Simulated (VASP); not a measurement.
# Lattice of ScPd3 across functionals and dispersion corrections, part 2 of 3

Aim: relax ScPd3 at several levels and hold each cell against experiment. The start is a cell from a database of measured crystal structures.

VASP 6.6.1, plane waves and PAW; the level of theory is named at each step.

Still holding for the runs below: This run has no spin polarisation. Its electron count is odd, so without a moment it is a metal by construction. The k-mesh is coarse for a metal.

So far. Step 2 (Relaxation with PBEsol): It ends with forces that vanish by symmetry and a pressure of -0.05 GPa. The volume lies -3.2 % from that of the database's start, which holds the thermal and zero-point expansion of its experiment. The conventional cell has a = 3.939 Å.

## 3. Relaxation with LDA

This step: LDA; plane waves and PAW (Sc_sv, Pd) (VASP 6.6.1).

LDA, the lowest rung, knows the local density alone.

The input, INCAR:

```
SYSTEM = ScPd3
PREC = Accurate
ENCUT = 520
EDIFF = 1E-06
NELM = 100
ISMEAR = -1
SIGMA = 0.05
LREAL = .FALSE.
ALGO = Normal
GGA = CA
NBANDS = 26
LASPH = .TRUE.
LORBIT = 11
LWAVE = .FALSE.
LCHARG = .FALSE.
KPAR = 2
IBRION = 2
NSW = 60
ISIF = 3
EDIFFG = -0.01
```

The input, POSCAR:

```
ScPd3
1.0
    3.9820000000      0.0000000000      0.0000000000
    0.0000000000      3.9820000000      0.0000000000
    0.0000000000      0.0000000000      3.9820000000
Sc Pd
1 3
Direct
    0.0000000000      0.0000000000      0.0000000000
    0.0000000000      0.5000000000      0.5000000000
    0.5000000000      0.0000000000      0.5000000000
    0.5000000000      0.5000000000      0.0000000000
```

The input, KPOINTS:

```
Automatic mesh
0
Gamma
5 5 5
0 0 0
```

PAW data sets: Sc_sv and Pd (PBE family, release 64).

Command:

```bash
$ mpirun -np 2 vasp_std
```

What it wrote:

```text
[banner, memory and clock lines left out]
running    2 mpi-ranks, on    1 nodes
 distrk:  each k-point on    1 cores,    2 groups
 distr:  one band on    1 cores,    1 groups

 POSCAR found type information on POSCAR ScPd
 POSCAR found :  2 types and       4 ions
 [... a notice as in an earlier step ...]

 LDA part: xc-table for (Slater(with rela. corr.)+CA(PZ))
 , standard interpolation
 POSCAR, INCAR and KPOINTS ok, starting setup
 FFT: planning ... GRIDC
 FFT: planning ... GRID_SOFT
 FFT: planning ... GRID
 WAVECAR not read
 entering main loop
       N       E                     dE             d eps       ncg     rms          rms(c)
DAV:   1     0.383803638835E+03    0.38380E+03   -0.19197E+04   520   0.164E+03
DAV:   2     0.657615637870E+01   -0.37723E+03   -0.36995E+03   520   0.454E+02
DAV:   3    -0.307237813945E+02   -0.37300E+02   -0.35124E+02   774   0.115E+02
DAV:   4    -0.322436621211E+02   -0.15199E+01   -0.14826E+01   798   0.319E+01
DAV:   5    -0.322513020308E+02   -0.76399E-02   -0.76301E-02   678   0.193E+00    0.145E+01
DAV:   6    -0.301220653318E+02    0.21292E+01   -0.57325E+00   798   0.217E+01    0.465E+00
DAV:   7    -0.299311100582E+02    0.19096E+00   -0.14411E+00   820   0.119E+01    0.270E+00
DAV:   8    -0.298390530304E+02    0.92057E-01   -0.34004E-01   838   0.514E+00    0.117E+00
DAV:   9    -0.298261560540E+02    0.12897E-01   -0.15382E-02   720   0.899E-01    0.131E-01
DAV:  10    -0.298259247869E+02    0.23127E-03   -0.71647E-04   818   0.250E-01    0.588E-02
DAV:  11    -0.298259230969E+02    0.16900E-05   -0.42407E-05   802   0.636E-02    0.851E-03
DAV:  12    -0.298259226602E+02    0.43665E-06   -0.34861E-06   416   0.156E-02
   1 F= -.29825923E+02 E0= -.29812978E+02  d E =-.298259E+02
 curvature:   0.00 expect dE= 0.000E+00 dE for cont linesearch  0.000E+00
 trial: gam= 0.00000 g(F)=  0.000E+00 g(S)=  0.526E+00 ort = 0.000E+00 (trialstep = 0.100E+01)
 search vector abs. value=  0.526E+00
 bond charge predicted
       N       E                     dE             d eps       ncg     rms          rms(c)
DAV:   1    -0.400081082702E+02   -0.10182E+02   -0.20675E+02   520   0.129E+02    0.307E+01
DAV:   2    -0.319879069459E+02    0.80202E+01   -0.69972E+01   746   0.597E+01    0.953E+00
DAV:   3    -0.298977780175E+02    0.20901E+01   -0.75721E+00   782   0.277E+01    0.370E+00
DAV:   4    -0.297041587448E+02    0.19362E+00   -0.59153E-01   780   0.734E+00    0.228E+00
DAV:   5    -0.296976114919E+02    0.65473E-02   -0.62166E-02   620   0.173E+00    0.113E+00
DAV:   6    -0.296969476394E+02    0.66385E-03   -0.46872E-02   850   0.219E+00    0.268E-01
DAV:   7    -0.296960753245E+02    0.87231E-03   -0.22794E-03   822   0.582E-01    0.104E-01
DAV:   8    -0.296959298953E+02    0.14543E-03   -0.59676E-04   800   0.248E-01    0.364E-02
DAV:   9    -0.296959337164E+02   -0.38210E-05   -0.67845E-05   834   0.891E-02    0.120E-02
DAV:  10    -0.296959316737E+02    0.20426E-05   -0.37482E-06   600   0.238E-02    0.512E-03
DAV:  11    -0.296959311847E+02    0.48903E-06   -0.21994E-06   532   0.141E-02
   2 F= -.29695931E+02 E0= -.29686614E+02  d E =0.129991E+00
[...]
3 F= -.29943619E+02 E0= -.29931861E+02  d E =-.117696E+00
 curvature:  -0.19 expect dE=-0.494E-04 dE for cont linesearch -0.494E-04
 ZBRENT: interpolating
 opt :   0.4307  next Energy=   -29.943664 (dE=-0.118E+00)
 bond charge predicted
       N       E                     dE             d eps       ncg     rms          rms(c)
DAV:   1    -0.299444732174E+02   -0.85450E-03   -0.14440E-02   528   0.113E+00    0.217E-01
DAV:   2    -0.299440877144E+02    0.38550E-03   -0.62257E-03   766   0.580E-01    0.149E-01
DAV:   3    -0.299436861608E+02    0.40155E-03   -0.17247E-03   810   0.415E-01    0.319E-02
DAV:   4    -0.299436690167E+02    0.17144E-04   -0.66543E-05   672   0.628E-02    0.160E-02
DAV:   5    -0.299436691414E+02   -0.12473E-06   -0.49325E-06   530   0.152E-02
   4 F= -.29943669E+02 E0= -.29931940E+02  d E =-.117746E+00
 curvature:  -0.17 expect dE=-0.284E-07 dE for cont linesearch -0.284E-07
 trial: gam=-0.00056 g(F)=  0.668E-64 g(S)=  0.166E-06 ort = 0.296E-03 (trialstep = 0.886E+00)
 search vector abs. value=  0.100E-09
 reached required accuracy - stopping structural energy minimisation
```

The job ended after 30 s (2 MPI ranks of AMD EPYC 7R43, shared host; peak memory 0.25 GiB).

Parts of OUTCAR (step 3):

```text
The static configuration has the point symmetry O_h .

 Found     10 irreducible k-points:

   NELECT =      41.0000    total number of electrons

 E-fermi :   8.7698

 k-point     1 :       0.0000    0.0000    0.0000
  band No.  band energies     occupation
    ...
     13       6.4315      2.00000
     14       6.4315      2.00000
     15       7.8928      2.00000
     16       7.8928      2.00000
     17       8.5696      1.96417
     18       9.0272      0.01155
     19       9.0272      0.01155
     20       9.0272      0.01155
     21      12.0969      0.00000
     22      12.0969      0.00000
    ...

 k-point     2 :       0.2000    0.0000    0.0000
  band No.  band energies     occupation
    ...
     15       7.5930      2.00000
     16       7.9191      2.00000
     17       8.1298      1.99999
     18       8.1298      1.99999
     19       8.2693      1.99991
     20       9.0280      0.01136
     21      10.2020      0.00000
     22      11.6411      0.00000
     23      11.6411      0.00000
     24      11.8594      0.00000
    ...

  Total       -0.0021433     -0.0021433     -0.0021433      0.0000000      0.0000000     -0.0000000
  in kB       -0.0577514     -0.0577514     -0.0577514      0.0000000      0.0000000     -0.0000000
  external PRESSURE =      -0.0577514 kB  Pullay stress =       0.0000000 kB

  energy-cutoff  :      520.00
  volume of cell :       59.46
      direct lattice vectors                 reciprocal lattice vectors
     3.903135914  0.000000000  0.000000000     0.256204248 -0.000000000  0.000000000
     0.000000000  3.903135914  0.000000000    -0.000000000  0.256204248 -0.000000000
    -0.000000000  0.000000000  3.903135914    -0.000000000 -0.000000000  0.256204248

 POSITION                                       TOTAL-FORCE (eV/Angst)
 -----------------------------------------------------------------------------------
      0.00000      0.00000      0.00000        -0.000000      0.000000      0.000000
     -0.00000      1.95157      1.95157         0.000000      0.000000      0.000000
      1.95157      0.00000      1.95157        -0.000000      0.000000      0.000000
      1.95157      1.95157      0.00000        -0.000000      0.000000      0.000000
 -----------------------------------------------------------------------------------
    total drift:                                0.000000      0.000000     -0.000000

  FREE ENERGIE OF THE ION-ELECTRON SYSTEM (eV)
  ---------------------------------------------------
  free  energy   TOTEN  =       -29.9436691414 eV

  energy  without entropy=      -29.9202105644  energy(sigma->0) =      -29.93193985

 total charge
# of ion       s       p       d       tot
------------------------------------------
    1        2.285   6.190   1.122   9.598
    2        0.534   0.513   8.547   9.594
    3        0.534   0.513   8.547   9.594
    4        0.534   0.513   8.547   9.594
--------------------------------------------------
tot          3.889   7.730  26.763  38.381

[... 8 parts as in an earlier step ...]

[... 5 further parts left out ...]
```

CONTCAR:

```
ScPd3
   1.00000000000000
     3.9031359139208539    0.0000000000000000    0.0000000000000000
     0.0000000000000000    3.9031359139208539    0.0000000000000000
    -0.0000000000000000    0.0000000000000000    3.9031359139208539
  Sc              Pd
     1     3
Direct
     0.0000000000000000    0.0000000000000000    0.0000000000000000
     0.0000000000000000    0.5000000000000000    0.5000000000000000
     0.5000000000000000    0.0000000000000000    0.5000000000000000
     0.5000000000000000    0.5000000000000000    0.0000000000000000
```

The PAW data sets were made with PBE, though LDA sets exist; this is a small mismatch.

Step by step:

```csv
step,energy less that of the first step (eV),largest force (eV/Å),pressure (GPa),volume (Å³)
1,0.0000,0.0000,-9.67,63.14
2,0.1300,0.0000,18.57,54.82
3,-0.1177,0.0000,-0.23,59.53
4,-0.1177,0.0000,-0.01,59.46
```

```csv
"conventional cell, symmetrised",before,after,change
a (Å),3.982,3.903,-2.0 %
b (Å),3.982,3.903,-2.0 %
c (Å),3.982,3.903,-2.0 %
volume (Å³/atom),15.78,14.87,-5.8 %
```

The relaxed structure:

```xyz
4
Lattice="3.9031 0.0000 0.0000 0.0000 3.9031 0.0000 0.0000 0.0000 3.9031" Properties=species:S:1:pos:R:3 pbc="T T T"
Sc    0.0000    0.0000    0.0000
Pd    0.0000    1.9516    1.9516
Pd    1.9516    0.0000    1.9516
Pd    1.9516    1.9516    0.0000
```

This step gave:

```yaml
free_energy_toten: -29.94 eV
energy_at_zero_smearing: -29.93 eV
fermi_energy: 8.770 eV
pressure: -0.005775 GPa
scf_cycles_over_all_ionic_steps: 38
```

It ends at 14.87 Å³/atom, -5.8 % from the start, with -0.01 GPa left. The conventional cell has a = 3.903 Å.

## 4. Relaxation with PBE

This step: PBE; plane waves and PAW (Sc_sv, Pd) (VASP 6.6.1).

PBE, the usual starting point, adds the gradient of the density.

Changes to INCAR since step 3:

```diff
@@ -9,3 +9,3 @@
 ALGO = Normal
-GGA = CA
+GGA = PE
 NBANDS = 26
```

POSCAR is that of step 3.

KPOINTS is that of step 3.

Command:

```bash
$ mpirun -np 2 vasp_std
```

What it wrote:

```text
[banner, memory and clock lines left out]
running    2 mpi-ranks, on    1 nodes
[...]
LDA part: xc-table for (Slater+PW92), standard interpolation
 POSCAR, INCAR and KPOINTS ok, starting setup
[...]
entering main loop
       N       E                     dE             d eps       ncg     rms          rms(c)
DAV:   1     0.390621424370E+03    0.39062E+03   -0.19275E+04   520   0.164E+03
DAV:   2     0.120196332235E+02   -0.37860E+03   -0.37125E+03   520   0.456E+02
DAV:   3    -0.256192278971E+02   -0.37639E+02   -0.35369E+02   782   0.116E+02
DAV:   4    -0.271144519001E+02   -0.14952E+01   -0.14597E+01   790   0.319E+01
[...]
DAV:  11    -0.252984293151E+02   -0.26648E-05   -0.37872E-04   796   0.178E-01    0.154E-02
DAV:  12    -0.252984285523E+02    0.76272E-06   -0.17439E-05   824   0.344E-02    0.442E-03
DAV:  13    -0.252984279008E+02    0.65158E-06   -0.42531E-07   314   0.661E-03
   1 F= -.25298428E+02 E0= -.25285206E+02  d E =-.252984E+02
[...]
DAV:   8    -0.252962730013E+02    0.24148E-05   -0.14936E-05   734   0.454E-02    0.246E-03
DAV:   9    -0.252962726968E+02    0.30444E-06   -0.55003E-07   328   0.737E-03
   2 F= -.25296273E+02 E0= -.25282621E+02  d E =0.215520E-02
 trial-energy change:    0.002155  1 .order    0.001443   -0.033665    0.036551
 step:   0.4643(harm=  0.4795)  dis= 0.00000  next Energy=   -25.306172 (dE=-0.774E-02)
[...]
N       E                     dE             d eps       ncg     rms          rms(c)
DAV:   1    -0.255085002358E+02   -0.21223E+00   -0.36159E+00   544   0.174E+01    0.328E+00
DAV:   2    -0.253987193652E+02    0.10978E+00   -0.16041E+00   766   0.898E+00    0.222E+00
DAV:   3    -0.253106304170E+02    0.88089E-01   -0.36434E-01   790   0.566E+00    0.488E-01
DAV:   4    -0.253059798088E+02    0.46506E-02   -0.18201E-02   682   0.104E+00    0.236E-01
DAV:   5    -0.253060485595E+02   -0.68751E-04   -0.11337E-03   698   0.249E-01    0.501E-02
DAV:   6    -0.253060954215E+02   -0.46862E-04   -0.75230E-05   678   0.515E-02    0.118E-02
DAV:   7    -0.253060954257E+02   -0.42846E-08   -0.64909E-06   614   0.198E-02
   3 F= -.25306095E+02 E0= -.25292675E+02  d E =-.766752E-02
[...]
reached required accuracy - stopping structural energy minimisation
```

It took 29 s on 2 MPI ranks; peak memory 0.28 GiB.

From OUTCAR (step 4):

```text
  Total       -0.0290995     -0.0290995     -0.0290995      0.0000000     -0.0000000      0.0000000
  in kB       -0.7265641     -0.7265641     -0.7265641      0.0000000     -0.0000000      0.0000000
  external PRESSURE =      -0.7265641 kB  Pullay stress =       0.0000000 kB

 POSITION                                       TOTAL-FORCE (eV/Angst)
 -----------------------------------------------------------------------------------
      0.00000      0.00000      0.00000        -0.000000     -0.000000      0.000000
     -0.00000      2.00175      2.00175         0.000000      0.000000      0.000000
      2.00175      0.00000      2.00175        -0.000000      0.000000      0.000000
      2.00175      2.00175     -0.00000        -0.000000     -0.000000      0.000000
 -----------------------------------------------------------------------------------
    total drift:                                0.000000      0.000000     -0.000000

  FREE ENERGIE OF THE ION-ELECTRON SYSTEM (eV)
  ---------------------------------------------------
  free  energy   TOTEN  =       -25.3060954257 eV

  energy  without entropy=      -25.2792545339  energy(sigma->0) =      -25.29267498

[... 2 parts as in an earlier step ...]

[... 2 further parts left out ...]
[key lines of the parts left out:]
E-fermi :   8.0883
```

Step by step:

```csv
step,energy less that of the first step (eV),largest force (eV/Å),pressure (GPa),volume (Å³)
1,0.0000,0.0000,2.45,63.14
2,0.0022,0.0000,-2.57,65.37
3,-0.0077,0.0000,-0.07,64.17
```

```csv
"conventional cell, symmetrised",before,after,change
a (Å),3.982,4.004,+0.5 %
b (Å),3.982,4.004,+0.5 %
c (Å),3.982,4.004,+0.5 %
volume (Å³/atom),15.78,16.04,+1.6 %
```

The relaxed structure:

```
Sc Pd
1.0
     4.00351    0.00000    0.00000
     0.00000    4.00351    0.00000
     0.00000    0.00000    4.00351
Sc Pd
1 3
Direct
  0.00000 0.00000 0.00000
  0.00000 0.50000 0.50000
  0.50000 0.00000 0.50000
  0.50000 0.50000 0.00000
```

It ends at 16.04 Å³/atom, +1.6 % from the start, with -0.07 GPa left. The conventional cell has a = 4.004 Å.

## 5. Relaxation with r2SCAN

This step: r2SCAN; plane waves and PAW (Sc_sv, Pd) (VASP 6.6.1).

r2SCAN adds the kinetic-energy density, costs more than a GGA and is run with LASPH.

Changes to INCAR since step 4:

```diff
@@ -9,5 +9,5 @@
 ALGO = Normal
-GGA = PE
+METAGGA = R2SCAN
+LASPH = .TRUE.
 NBANDS = 26
-LASPH = .TRUE.
 LORBIT = 11
```

POSCAR is that of step 4.

KPOINTS is that of step 4.

Command:

```bash
$ mpirun -np 2 vasp_std
```

What it wrote:

```text
[banner, memory and clock lines left out]
running    2 mpi-ranks, on    1 nodes
[...]
[... a notice as in an earlier step ...]

 LDA part: xc-table for (None), standard interpolation
 POSCAR, INCAR and KPOINTS ok, starting setup
[...]
entering main loop
       N       E                     dE             d eps       ncg     rms          rms(c)
DAV:   1     0.335993361823E+03    0.33599E+03   -0.19785E+04   520   0.169E+03
DAV:   2    -0.563143981605E+02   -0.39231E+03   -0.38452E+03   520   0.473E+02
DAV:   3    -0.954365229809E+02   -0.39122E+02   -0.37125E+02   804   0.122E+02
DAV:   4    -0.969299597214E+02   -0.14934E+01   -0.14577E+01   782   0.314E+01
[...]
DAV:  13    -0.837461918457E+02   -0.56243E-05   -0.45664E-05   544   0.491E-02    0.831E-03
DAV:  14    -0.837461898159E+02    0.20298E-05   -0.43654E-06   710   0.186E-02    0.204E-03
DAV:  15    -0.837461898520E+02   -0.36065E-07   -0.23716E-07   280   0.434E-03
   1 F= -.83746190E+02 E0= -.83733507E+02  d E =-.837462E+02
[...]
DAV:   6    -0.837459421644E+02   -0.20389E-04   -0.39735E-05   810   0.479E-02    0.806E-03
DAV:   7    -0.837459387406E+02    0.34238E-05   -0.32677E-06   424   0.148E-02    0.215E-03
DAV:   8    -0.837459387347E+02    0.59172E-08   -0.36629E-07   272   0.633E-03
   2 F= -.83745939E+02 E0= -.83733326E+02  d E =0.251117E-03
 trial-energy change:    0.000251  1 .order    0.000309   -0.002330    0.002948
 step:   0.4578(harm=  0.4415)  dis= 0.00000  next Energy=   -83.746729 (dE=-0.539E-03)
[...]
N       E                     dE             d eps       ncg     rms          rms(c)
DAV:   1    -0.837613943184E+02   -0.15456E-01   -0.26277E-01   536   0.483E+00    0.904E-01
DAV:   2    -0.837541339568E+02    0.72604E-02   -0.11535E-01   758   0.245E+00    0.652E-01
DAV:   3    -0.837469496472E+02    0.71843E-02   -0.31323E-02   810   0.166E+00    0.139E-01
DAV:   4    -0.837467384378E+02    0.21121E-03   -0.14412E-03   704   0.308E-01    0.787E-02
DAV:   5    -0.837467336630E+02    0.47747E-05   -0.81746E-05   582   0.623E-02    0.180E-02
DAV:   6    -0.837467346301E+02   -0.96706E-06   -0.93602E-06   750   0.242E-02
   3 F= -.83746735E+02 E0= -.83734083E+02  d E =-.544778E-03
[...]
reached required accuracy - stopping structural energy minimisation
```

The job ended after 1.7 min (2 MPI ranks; peak memory 0.29 GiB; 3.2 min of CPU time).

(Part 2 of 3 ends here.)

[Lines on the potential files, build, host, timing and source positions are cut from VASP's logs without a mark.]

[Logs are printed without paths, hosts, clocks, repeated set-up lines and the standing remarks that a program may print on its own settings, such as how far it seeks lower states.]

[Hosts, paths, dates, database ids (printed as entryN), source tags and the programs' standing remarks are cut or masked in the printed files.]

[A measured line is paired with the nearest computed mode of its activity, which favours agreement.]

[In band tables of VASP the shares of atoms and orbitals are scaled to a sum of 1 inside the atoms' spheres.]
